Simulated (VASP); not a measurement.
# A VASP study of BN (r2SCAN): structure first, properties next, part 2 of 2

What structure and properties does r2SCAN give BN, and how near are they to the measured ones? The start is a cell from a database of measured crystal structures.

VASP 6.6.1; r2SCAN; plane waves and PAW (B, N).

So far, gap on the k-mesh (eV): step 2 (relaxing cell and atoms (r2SCAN)) 5.05; step 3 (second relaxation) 5.06; step 4 (single point with fields (r2SCAN)) 5.06; step 6 (total and projected DOS (r2SCAN)) 4.94.

The database entry behind the starting cell differs from later determinations by our own check (about 0.3 % short, minor phase), so it need not match the best structure at ambient conditions.

### 8. Independent-particle dielectric function (r2SCAN)

LOPTICS sums transitions from filled to empty bands. The mesh is finer than in the run before. NBANDS is raised for it.

INCAR reads:

```
SYSTEM = BN
PREC = Accurate
ENCUT = 520
EDIFF = 1E-06
NELM = 100
ISMEAR = 0
SIGMA = 0.05
LREAL = .FALSE.
ALGO = Normal
METAGGA = R2SCAN
LASPH = .TRUE.
NBANDS = 40
LORBIT = 11
LWAVE = .FALSE.
LCHARG = .FALSE.
KPAR = 4
LOPTICS = .TRUE.
NEDOS = 1500
CSHIFT = 0.1
```

POSCAR reads:

```
BN
1.0
    2.5025513874      0.0000000000      0.0000000000
   -1.2512756937      2.1672730759      0.0000000000
    0.0000000000      0.0000000000      6.7941535949
B N
2 2
Direct
    0.3333333333      0.6666666667      0.2500000000
    0.6666666667      0.3333333333      0.7500000000
    0.3333333333      0.6666666667      0.7500000000
    0.6666666667      0.3333333333      0.2500000000
```

KPOINTS reads:

```
Automatic mesh
0
Gamma
12 12 4
0 0 0
```

PAW data sets: B and N (PBE family, release 64).

Run with:

```bash
> mpirun -np 4 vasp_std
```

It took 81 s on 4 MPI ranks of Intel Xeon 6975P-C (Granite Rapids), shared host; peak memory 0.9 GiB; 4.3 min of CPU time.

These are independent-particle spectra without excitons or local fields, and fine structure depends on the mesh and on CSHIFT.

This step gave:

```yaml
bands: 40
irreducible_k_points: 57
fermi_energy: 2.041 eV
pressure: 0.02260 GPa
valence_top_at_k: 0.3333, 0.3333, 0.5
conduction_bottom_at_k: 0.5, 0, 0
least_direct_gap_at_k: 0.3333, 0.3333, 0.5
gap_on_the_k_mesh: 4.908 eV
least_direct_gap_on_the_k_mesh: 5.365 eV
```

The imaginary dielectric function has structure finer than the step of the table below, so its rows give means over 1 eV, whole bins alone (the curve runs from 0 to 25.0 eV). Peaks (eV: height): xx 6.0: 11.3, 6.6: 11.5, 15.5: 8.30, 17.0: 3.78, 18.5: 3.67; zz 5.9: 1.33, 11.0: 8.91, 11.5: 4.41, 12.2: 3.52, 14.6: 5.16, 19.1: 1.91.

Table of imaginary dielectric function by photon energy; means over each step:

```tsv
photon energy (eV)	xx	zz
1	0.0107	0.00296
2	0.0250	0.00650
3	0.0508	0.0118
4	0.120	0.0235
5	1.09	0.195
6	7.98	0.842
7	6.09	0.642
8	2.18	0.376
9	1.41	0.523
10	0.780	3.25
11	0.619	5.28
12	0.824	2.93
13	0.962	2.07
14	4.91	3.28
15	7.03	3.64
16	4.77	1.29
17	2.72	0.722
18	2.80	0.792
19	2.09	1.28
20	1.39	1.09
21	1.30	0.927
22	0.952	0.664
23	0.845	0.481
24	0.816	0.837
```

Real dielectric function against photon energy:

```tsv
photon energy (eV)	xx	zz
0	4.28	2.80
1	4.33	2.82
2	4.50	2.86
3	4.86	2.95
4	5.60	3.11
5	7.87	3.52
6	7.18	2.76
7	-0.805	3.21
8	-0.584	3.52
9	0.939	4.39
10	1.81	6.41
11	2.27	0.530
12	3.17	1.12
13	4.54	1.35
14	6.12	3.30
15	1.31	-1.05
16	-2.84	-0.911
17	-0.533	-0.0147
18	0.126	0.759
19	-1.27	1.06
20	-1.16	0.479
21	-0.508	0.299
22	-0.0666	0.451
23	-0.273	0.709
24	-0.455	0.765
```

The mean of ε2 over directions passes 5 % of its top at 5.04 eV, against a least direct gap of 5.37 eV on this mesh; what lies under the gap is the tail of the broadening by CSHIFT. The indirect gap (4.87 eV in the band run) doesn't show, since phonons are left out.

### 9. Optical spectrum (r2SCAN)

LOPTICS sums transitions from filled to empty bands. The mesh is finer than in the run before.

INCAR is that of step 8.

POSCAR is that of step 8.

KPOINTS reads:

```
Automatic mesh
0
Gamma
13 13 4
0 0 0
```

Run with:

```bash
> mpirun -np 4 vasp_std
```

Run time: 84 s. Hardware: 4 MPI ranks; peak memory 0.93 GiB; 4.4 min of CPU time.

Numbers from this step:

| Property | Result |
| --- | --- |
| irreducible k-points | 63 |
| Fermi energy | 2.082 eV |
| pressure | 0.02266 GPa |
| valence top at k | 0.3077, 0.3077, 0 |
| conduction bottom at k | 0.4615, 0.07692, 0 |
| least direct gap at k | 0.3846, 0.2308, 0 |
| gap on the k-mesh | 4.937 eV |
| least direct gap on the k-mesh | 5.385 eV |

The imaginary dielectric function has structure finer than the step of the table below, so its rows give means over 1 eV, whole bins alone (the curve runs from 0 to 25.0 eV). Peaks (eV: height): xx 6.5: 13.0, 7.4: 5.94, 14.9: 8.27, 17.9: 4.33; zz 10.9: 9.61, 12.0: 4.65, 14.6: 5.37, 19.0: 2.03.

Table of imaginary dielectric function by photon energy; means over each step:

```tsv
photon energy (eV)	xx	zz
1	0.0108	0.00297
2	0.0251	0.00649
3	0.0507	0.0118
4	0.120	0.0236
5	1.10	0.204
6	8.30	0.877
7	5.81	0.597
8	2.24	0.427
9	1.21	0.442
10	0.902	3.32
11	0.605	5.26
12	0.760	2.91
13	0.987	2.09
14	4.92	3.25
15	7.16	3.68
16	4.42	1.34
17	2.86	0.712
18	3.12	0.684
19	1.82	1.36
20	1.42	1.10
21	1.28	0.845
22	1.04	0.754
23	0.893	0.451
24	0.505	0.836
```

The real dielectric function by photon energy:

```tsv
photon energy (eV)	xx	zz
0	4.28	2.80
1	4.33	2.82
2	4.50	2.86
3	4.86	2.95
4	5.60	3.11
5	7.87	3.52
6	7.11	3.26
7	-1.08	3.21
8	0.397	3.57
9	0.694	4.47
10	1.63	6.15
11	2.53	0.686
12	3.05	0.388
13	4.45	1.43
14	5.87	2.95
15	0.981	-1.08
16	-1.95	-0.695
17	-0.586	0.209
18	-1.14	0.606
19	-0.813	0.587
20	-0.399	0.497
21	-0.565	0.188
22	-0.242	0.651
23	-0.606	0.689
24	-0.212	1.01
```

The mean of ε2 over directions passes 5 % of its top at 5.13 eV, against a least direct gap of 5.39 eV on this mesh; what lies under the gap is the tail of the broadening by CSHIFT. The indirect gap (4.87 eV in the band run) doesn't show, since phonons are left out.

### 10. Self-consistent run (r2SCAN), changed input

This run is made with a changed input; what comes of it follows.

INCAR reads:

```
SYSTEM = BN
PREC = Accurate
ENCUT = 520
EDIFF = 1E-06
NELM = 79
ISMEAR = 0
SIGMA = 0.05
LREAL = .FALSE.
ALGO = Normal
METAGGA = R2SCAN
LASPH = .TRUE.
NBANDS = 14
LORBIT = 11
LWAVE = .FALSE.
LCHARG = .FALSE.
KPAR = 4
ISIF = 2
```

POSCAR reads:

```
BN
1.0
    4.7291400000      0.0000000000      0.0000000000
   -2.3645700000      4.0955500000      0.0000000000
    0.0000000000      0.0000000000     12.8390900000
B N
2 2
Direct
    0.3333333333      0.6666666667      0.2500000000
    0.6666666667      0.3333333333      0.7500000000
    0.3333333333      0.6666666667      0.7500000000
    0.6666666667      0.3333333333      0.2500000000
```

KPOINTS reads:

```
Automatic mesh
0
Gamma
4 4 1
0 0 0
```

Run with:

```bash
> mpirun -np 4 vasp_std
```

Wall time 49 s (4 MPI ranks); peak memory 1.4 GiB; 2.6 min of CPU time.

The run converged, but on settings that are not sound, so its numbers are not to be trusted.

The fault in the input: cell typed in bohr. POSCAR is in ångström: multiply bohr by 0.529.

### 11. Outcome

```json
{"relaxed volume": "9.212 Å³/atom", "relaxed conventional cell a, b, c": "2.503, 2.503, 6.794 Å; angles 90.0, 90.0, 120.0°", "space group after relaxing, within 0.02 Å": "P6_3/mmc (No. 194)", "band gap": "4.87 eV, indirect (least direct gap of that run 5.37 eV)", "gap among the points of the DOS mesh alone, an upper bound": "4.94 eV", "highest zone-centre mode": "1362 cm⁻¹", "strongest peak of ε2, mean over directions": "6.62 eV", "ε1 at zero frequency, no local fields, mean": "3.79"}
```

With r2SCAN, BN relaxes to 9.212 Å³/atom in space group P6_3/mmc (held by the symmetry of the run) and has an indirect gap of 4.87 eV. Against the listed cell the volume lies +2.7 % (a +0.2 %, c +2.4 %). Bands along the symmetry lines (r2SCAN): The path shows an indirect gap of 4.87 eV (valence top between K and Γ, conduction bottom at M). The least direct gap is 5.37 eV. Vibrations at Γ (r2SCAN): The highest mode in this list at Γ, 1361.5 cm⁻¹, has its largest share on B (56 % of the kinetic energy). Semilocal functionals usually underestimate gaps. Modes at Γ alone can't show that the crystal is stable at other wave vectors, and the LO-TO splitting is not included. The bonds form layers, and without a dispersion term the spacing between them, and what depends on it, is unreliable. No search among competing phases was made, and a listed structure need not be the one stable at ambient conditions. All values are for a static lattice at zero temperature.

Computed beside measured:

```
                                        quantity  measured          r2SCAN
                          lattice constant a (Å)    2.5069  2.503 (-0.2 %)
                          lattice constant c (Å)    6.6706  6.794 (+1.9 %)
          Raman mode, E2g low-frequency … (cm⁻¹)      52.5    42 (-20.3 %)
Raman mode, E2g high-frequency in-plane … (cm⁻¹)      1366   1362 (-0.3 %)
```

Measured values from arxiv:2307.07533 (2023) and arxiv:1705.01298 (2017).

How well it matches: The lattice constant a is off by -0.2 %: good agreement. The lattice constant c is off by +1.9 %: fair agreement. The Raman mode is off by -20.3 %: a clear miss. The Raman mode is off by -0.3 %: good agreement. The grades are ours: good and fair within 0.7 and 1.5 % for the lattice constant a, 0.8 and 2 % for the lattice constant c and 3 and 7 % for the Raman mode. Zero-point motion and thermal expansion (measured at up to 300 K) are not in the computed lattice constants and Raman mode.

[Lines on the potential files, build, host, timing and source positions are cut from VASP's logs without a mark.]

[Logs are printed without paths, hosts, clocks, repeated set-up lines and the standing remarks that a program may print on its own settings, such as how far it seeks lower states.]

[Hosts, paths, dates, database ids (printed as entryN), source tags and the programs' standing remarks are cut or masked in the printed files.]

[A measured line is paired with the nearest computed mode of its activity, which favours agreement.]

[In band tables of VASP the shares of atoms and orbitals are scaled to a sum of 1 inside the atoms' spheres.]
